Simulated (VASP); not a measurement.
# LaS (Fm-3m) in VASP: notebook

Runs on LaS. Level: PBEsol. Tasks: single point.

Program: VASP 6.6.1. These are calculated values, not measurements. Logs are shortened: lines on timing, memory, paths and dates and some standing lists are left out, and cuts for length are marked.

### Step 1. The cell of the first run

Symmetry: Fm-3m, No. 225, cubic system. Conventional cell: a = 5.854 Å, b = 5.854 Å, c = 5.854 Å, α = 90.00°, β = 90.00°, γ = 90.00°. La (site symmetry m-3m) has 6 S at 2.93 Å within 3.9 Å. S (site symmetry m-3m) has 6 La at 2.93 Å within 3.9 Å.

### Step 2. Single point, PBEsol

INCAR

```
PREC = Accurate
ENCUT = 520
EDIFF = 1E-6
ISMEAR = 1
SIGMA = 0.1
LREAL = F
LASPH = T
NELM = 60
ALGO = Normal
ISIF = 2
LWAVE = F
LCHARG = F
GGA = PS
NBANDS = 16
```

KPOINTS

```
regular mesh
0
Gamma
  9 9 9
```

POSCAR

```
LaS
1.0
    0.0000000000      2.9270000000      2.9270000000
    2.9270000000      0.0000000000      2.9270000000
    2.9270000000      2.9270000000      0.0000000000
La S
1 1
Direct
    0.0000000000      0.0000000000      0.0000000000
    0.5000000000      0.5000000000      0.5000000000
```

Potentials or basis: VASP PAW PBE potentials, release 64 (La, S).

On the command line:

```console
> cat potpaw_PBE.64/La/POTCAR potpaw_PBE.64/S/POTCAR > POTCAR
> mpirun -np 1 vasp_std > vasp.out
```

OUTCAR:

```text
PREC = Accurate
   ENCUT = 520
   EDIFF = 1E-6
   ISMEAR = 1
   LREAL = F
   LASPH = T
   NELM = 60
   ISIF = 2
   GGA = PS

 ion  position               nearest neighbor table
   1  0.000  0.000  0.000-   2 2.93   2 2.93   2 2.93   2 2.93   2 2.93   2 2.93
   2  0.500  0.500  0.500-   1 2.93   1 2.93   1 2.93   1 2.93   1 2.93   1 2.93

  LATTYP: Found a face centered cubic cell.
 ALAT       =     5.8540000000

  Lattice vectors:

 A1 = (   0.0000000000,   2.9270000000,   2.9270000000)
 A2 = (   2.9270000000,   0.0000000000,   2.9270000000)
 A3 = (   2.9270000000,   2.9270000000,   0.0000000000)

Analysis of symmetry for initial positions (statically):
=====================================================================
 Subroutine PRICEL returns:
 Original cell was already a primitive cell.

 Routine SETGRP: Setting up the symmetry group for a
 face centered cubic supercell.

 Subroutine GETGRP returns: Found 48 space group operations
 (whereof 48 operations were pure point group operations)
 out of a pool of 48 trial point group operations.

The static configuration has the point symmetry O_h .

Analysis of symmetry for dynamics (positions and initial velocities):
=====================================================================
 Subroutine PRICEL returns:
 Original cell was already a primitive cell.

 Routine SETGRP: Setting up the symmetry group for a
 face centered cubic supercell.

 Subroutine GETGRP returns: Found 48 space group operations
 (whereof 48 operations were pure point group operations)
 out of a pool of 48 trial point group operations.

The dynamic configuration has the point symmetry O_h .

 Subroutine INISYM returns: Found 48 space group operations
 (whereof 48 operations are pure point group operations),
 and found     1 'primitive' translations

----------------------------------------------------------------------------------------

                                     Primitive cell

  volume of cell :      50.1531

  direct lattice vectors                    reciprocal lattice vectors
     0.000000000  2.927000000  2.927000000    -0.170823369  0.170823369  0.170823369
     2.927000000  0.000000000  2.927000000     0.170823369 -0.170823369  0.170823369
     2.927000000  2.927000000  0.000000000     0.170823369  0.170823369 -0.170823369

  length of vectors
     4.139403097  4.139403097  4.139403097     0.295874754  0.295874754  0.295874754

  position of ions in fractional coordinates (direct lattice)
     0.000000000  0.000000000  0.000000000
     0.500000000  0.500000000  0.500000000

  ion indices of the primitive-cell ions
   primitive index   ion index
                 1           1
                 2           2

----------------------------------------------------------------------------------------

 KPOINTS: regular mesh

Automatic generation of k-mesh.
 Grid dimensions read from file:
 generate k-points for:    9    9    9

 Generating k-lattice:

  Cartesian coordinates                     Fractional coordinates (reciprocal lattice)
    -0.018980374  0.018980374  0.018980374     0.111111111  0.000000000  0.000000000
     0.018980374 -0.018980374  0.018980374     0.000000000  0.111111111  0.000000000
     0.018980374  0.018980374 -0.018980374     0.000000000  0.000000000  0.111111111

  Length of vectors
     0.032874973  0.032874973  0.032874973

  Shift w.r.t. Gamma in fractional coordinates (k-lattice)
     0.000000000  0.000000000  0.000000000

 Subroutine IBZKPT returns following result:
 ===========================================

 Found     35 irreducible k-points:

 Following reciprocal coordinates:
            Coordinates               Weight
  0.000000  0.000000  0.000000      1.000000
  0.111111  0.000000  0.000000      8.000000
  0.222222  0.000000  0.000000      8.000000
  0.333333  0.000000  0.000000      8.000000
  0.444444  0.000000  0.000000      8.000000
  0.111111  0.111111  0.000000      6.000000
[... 16 lines left out ...]
 -0.333333  0.333333  0.000000     12.000000
  0.444444  0.444444  0.000000      6.000000
 [... further k-points ...]
   k-points           NKPTS =     35   k-points in BZ     NKDIM =     35   number of bands    NBANDS=     16
   number of dos      NEDOS =    301   number of ions     NIONS =      2
   total plane-waves  NPLWV =  32768
   dimension x,y,z NGX =    32 NGY =   32 NGZ =   32
   dimension x,y,z NGXF=    64 NGYF=   64 NGZF=   64
   ions per type =               1   1
   NGX,Y,Z   is equivalent  to a cutoff of  12.85, 12.85, 12.85 a.u.
   NGXF,Y,Z  is equivalent  to a cutoff of  25.70, 25.70, 25.70 a.u.
 SYSTEM =  unknown system
   PREC   = accura    normal or accurate (medium, high low for compatibility)
   ISTART =      0    job   : 0-new  1-cont  2-samecut
   ICHARG =      2    charge: 1-file 2-atom 10-const
   ISPIN  =      1    spin polarized calculation?
   LNONCOLLINEAR =      F non collinear calculations
   LSORBIT =      F    spin-orbit coupling
   LASPH  =      T    aspherical Exc in radial PAW
   ENCUT  =  520.0 eV  38.22 Ry    6.18 a.u.   7.70  7.70  7.70*2*pi/ulx,y,z
   NELM   =     60;   NELMIN=  2; NELMDL= -5     # of ELM steps
   EDIFF  = 0.1E-05   stopping-criterion for ELM
   LREAL  =      F    real-space projection
   EDIFFG = 0.1E-04   stopping-criterion for IOM
   NSW    =      0    number of steps for IOM
   IBRION =     -1    ionic relax: 0-MD 1-quasi-New 2-CG
   NFREE  =      0    steps in history (QN), initial steepest desc. (CG)
   ISIF   =      2    stress and relaxation
   ISYM   =      2    0-nonsym 1-usesym 2-fastsym
   POTIM  = 0.5000    time-step for ionic-motion
   TEBEG  =    0.0;   TEEND  =   0.0 temperature during run
   PSTRESS=    0.0 pullay stress
   NELECT =      17.0000    total number of electrons
   NUPDOWN=      -1.0000    fix difference up-down
   EMIN   =  10.00;   EMAX   =-10.00  energy-range for DOS
   EFERMI =   0.00;   METHOD = LEGACY
   ISMEAR =     1;   SIGMA  =   0.10  broadening in eV -4-tet -1-fermi 0-gaus
   EFERMI_NEDOS =   21; number of points for ismear=-14 and -15
   IALGO  =     38    algorithm
   IMIX   =      4    mixing-type and parameters
     AMIX     =   0.40;   BMIX     =  1.00
     AMIX_MAG =   1.60;   BMIX_MAG =  1.00
  volume/ion in A,a.u.               =      25.08       169.23
  Fermi-wavevector in a.u.,A,eV,Ry     =   1.141454  2.157035 17.727265  1.302917
  Thomas-Fermi vector in A             =   2.278154
   LORBIT       =      0    0 simple, 1 ext, 2 COOP (PROOUT), +10 PAW based schemes
   GGA     = PS    functional components
   LHFCALC =     F    Hartree Fock is set to
   AEXX    =    0.0000 exact exchange contribution
   IVDW    =     0    specifies the selected vdW correction
   LEPSILON=     F    determine dielectric tensor
   LRPA    =     F    only Hartree local field effects (RPA)
 non-spin polarized calculation
 Methfessel and Paxton  Order N= 1 SIGMA  =   0.10
  energy-cutoff  :      520.00
  volume of cell :       50.15
 maximum number of plane-waves:      1363
   NGX = 15   NGY = 15   NGZ = 15

 number of electron      16.9999999 magnetization

 Free energy of the ion-electron system (eV)
  ---------------------------------------------------
  ext. energy  EPLUGINS =         0.00000000
  ---------------------------------------------------
  free energy    TOTEN  =       -14.19886268 eV

  energy without entropy =      -14.19819388  energy(sigma->0) =      -14.19863975

 E-fermi :   8.7525     XC(G=0): -10.2417

 val. band max:        8.7016170071   @ k =   0.3333   0.1111   0.0000
 cond. band min:       8.7953565666   @ k =  -0.1111   0.1111   0.0000
 fundamental gap:      0.0937395595
 Fermi energy:         8.7524583880

 k-point     1 :       0.0000    0.0000    0.0000
  band No.  band energies     occupation
      1     -24.2453      2.00000
      2      -7.7567      2.00000
      3      -7.7567      2.00000
      4      -7.7567      2.00000
      5      -5.0870      2.00000
      6       5.5463      2.00000
[... 8 lines left out ...]
     15      10.2380     -0.00000
     16      10.9228      0.00000

 k-point     2 :       0.1111    0.0000    0.0000
  band No.  band energies     occupation
      1     -24.2363      2.00000
      2      -7.9601      2.00000
      3      -7.7637      2.00000
      4      -7.7637      2.00000
      5      -4.8536      2.00000
      6       5.1245      2.00000
[... 8 lines left out ...]
     15      10.7284     -0.00000
     16      10.9247      0.00000

 k-point     3 :       0.2222    0.0000    0.0000
  band No.  band energies     occupation
      1     -24.2133      2.00000
      2      -8.3765      2.00000
      3      -7.7812      2.00000
      4      -7.7812      2.00000
      5      -4.3565      2.00000
      6       4.2821      2.00000
[... 8 lines left out ...]
     15      10.9295      0.00000
     16      11.0881      0.00000

 k-point     4 :       0.3333    0.0000    0.0000
  band No.  band energies     occupation
      1     -24.1869      2.00000
      2      -8.7556      2.00000
      3      -7.8008      2.00000
      4      -7.8008      2.00000
      5      -3.8749      2.00000
      6       3.5150      2.00000
[... 8 lines left out ...]
     15      10.9350      0.00000
     16      11.4030      0.00000

 k-point     5 :       0.4444    0.0000    0.0000
  band No.  band energies     occupation
      1     -24.1696      2.00000
      2      -8.9708      2.00000
      3      -7.8135      2.00000
      4      -7.8135      2.00000
      5      -3.5846      2.00000
      6       3.0708      2.00000
[... 8 lines left out ...]
     15      10.9386      0.00000
     16      11.5568      0.00000

 k-point     6 :       0.1111    0.1111    0.0000
  band No.  band energies     occupation
      1     -24.2333      2.00000
      2      -7.9653      2.00000
      3      -7.7902      2.00000
      4      -7.7902      2.00000
      5      -4.8062      2.00000
      6       4.7135      2.00000
[... 8 lines left out ...]
     15      10.9306      0.00000
     16      10.9424      0.00000

 k-point     7 :       0.2222    0.1111    0.0000
  band No.  band energies     occupation
      1     -24.2151      2.00000
      2      -8.2620      2.00000
      3      -7.8225      2.00000
      4      -7.8035      2.00000
      5      -4.4732      2.00000
      6       4.1414      2.00000
[... 8 lines left out ...]
     15      10.9347      0.00000
     16      11.0334      0.00000

 k-point     8 :       0.3333    0.1111    0.0000
  band No.  band energies     occupation
      1     -24.1899      2.00000
      2      -8.6169      2.00000
      3      -7.8456      2.00000
      4      -7.8261      2.00000
      5      -4.0760      2.00000
      6       3.6777      2.00000
[... 8 lines left out ...]
     15      10.9216      0.00000
     16      11.1619      0.00000

 k-point     9 :       0.4444    0.1111    0.0000
  band No.  band energies     occupation
      1     -24.1696      2.00000
      2      -8.8644      2.00000
      3      -7.8619      2.00000
      4      -7.8488      2.00000
      5      -3.7819      2.00000
      6       3.3451      2.00000
[... 8 lines left out ...]
     15      10.9137      0.00000
     16      11.3241      0.00000
[... 172 lines left out ...]
 k-point    19 :      -0.2222    0.2222    0.0000
  band No.  band energies     occupation
      1     -24.1778      2.00000
      2      -8.6470      2.00000
      3      -8.0197      2.00000
      4      -7.7948      2.00000
      5      -3.9844      2.00000
      6       3.5227      2.00000
[... 8 lines left out ...]
     15      10.8837      0.00000
     16      11.3726      0.00000

 k-point    20 :       0.3333    0.3333    0.0000
  band No.  band energies     occupation
      1     -24.1691      2.00000
      2      -8.4546      2.00000
      3      -7.9679      2.00000
      4      -7.9679      2.00000
      5      -4.5895      2.00000
      6       4.1658      2.00000
[... 8 lines left out ...]
     15      11.1253      0.00000
     16      11.1514      0.00000

 k-point    21 :       0.4444    0.3333    0.0000
  band No.  band energies     occupation
      1     -24.1550      2.00000
      2      -8.4961      2.00000
      3      -8.0512      2.00000
      4      -7.9892      2.00000
      5      -4.6434      2.00000
      6       4.5271      2.00000
[... 8 lines left out ...]
     15      10.9569      0.00000
     16      11.1641      0.00000

 k-point    22 :      -0.4444    0.3333    0.0000
  band No.  band energies     occupation
      1     -24.1471      2.00000
      2      -8.4949      2.00000
      3      -8.2272      2.00000
      4      -7.9663      2.00000
      5      -4.4809      2.00000
      6       4.4577      2.00000
[... 8 lines left out ...]
     15      10.8873      0.00000
     16      11.1756      0.00000

 k-point    23 :      -0.3333    0.3333    0.0000
  band No.  band energies     occupation
      1     -24.1493      2.00000
      2      -8.5712      2.00000
      3      -8.2664      2.00000
      4      -7.9091      2.00000
      5      -4.2006      2.00000
      6       3.9123      2.00000
[... 8 lines left out ...]
     15      10.8669      0.00000
     16      11.2438      0.00000

 k-point    24 :       0.4444    0.4444    0.0000
  band No.  band energies     occupation
      1     -24.1471      2.00000
      2      -8.4678      2.00000
      3      -8.0284      2.00000
      4      -8.0284      2.00000
      5      -4.9127      2.00000
      6       4.9613      2.00000
[... 8 lines left out ...]
     15      11.1786      0.00000
     16      11.1786      0.00000

 [... further k-points ...]

------------------------ aborting loop because EDIFF is reached ----------------------------------------

  FORCE on cell =-STRESS in cart. coord.  units (eV):
  Direction    XX          YY          ZZ          XY          YZ          ZX
  --------------------------------------------------------------------------------------
  -------------------------------------------------------------------------------------
  Total       -0.7031625     -0.7031625     -0.7031625      0.0000000      0.0000000      0.0000000
  in kB      -22.4630175    -22.4630175    -22.4630175      0.0000000      0.0000000      0.0000000
  external PRESSURE =     -22.4630175 kB  Pullay stress =       0.0000000 kB

 VOLUME and BASIS-vectors are now :
 -----------------------------------------------------------------------------
  energy-cutoff  :      520.00
  volume of cell :       50.15
      direct lattice vectors                 reciprocal lattice vectors
     0.000000000  2.927000000  2.927000000    -0.170823369  0.170823369  0.170823369
     2.927000000  0.000000000  2.927000000     0.170823369 -0.170823369  0.170823369
     2.927000000  2.927000000  0.000000000     0.170823369  0.170823369 -0.170823369

 POSITION                                       TOTAL-FORCE (eV/Angst)
 -----------------------------------------------------------------------------------
      0.00000      0.00000      0.00000        -0.000000      0.000000     -0.000000
      2.92700      2.92700      2.92700         0.000000     -0.000000      0.000000
 -----------------------------------------------------------------------------------
    total drift:                                0.000000     -0.000000     -0.000000

  FREE ENERGIE OF THE ION-ELECTRON SYSTEM (eV)
  ---------------------------------------------------
  free  energy   TOTEN  =       -14.1988626837 eV

  energy  without entropy=      -14.1981938774  energy(sigma->0) =      -14.19863975
```

Wall time 49 s (1 thread of Intel Xeon 8259CL, shared host); peak memory 0.2 GiB.

What came out:

```
Free energy            : -14.1989 eV
Pressure               : -2.2 GPa
Band gap on the k mesh : zero (an odd number of electrons rules out a gap without spin polarisation)
```

Caveat: the PAW data sets were made with another functional, which shifts forces and pressure a little; spin-orbit coupling is left out, which moves the levels of the heavy elements.

(Part 1 of 2 ends here.)
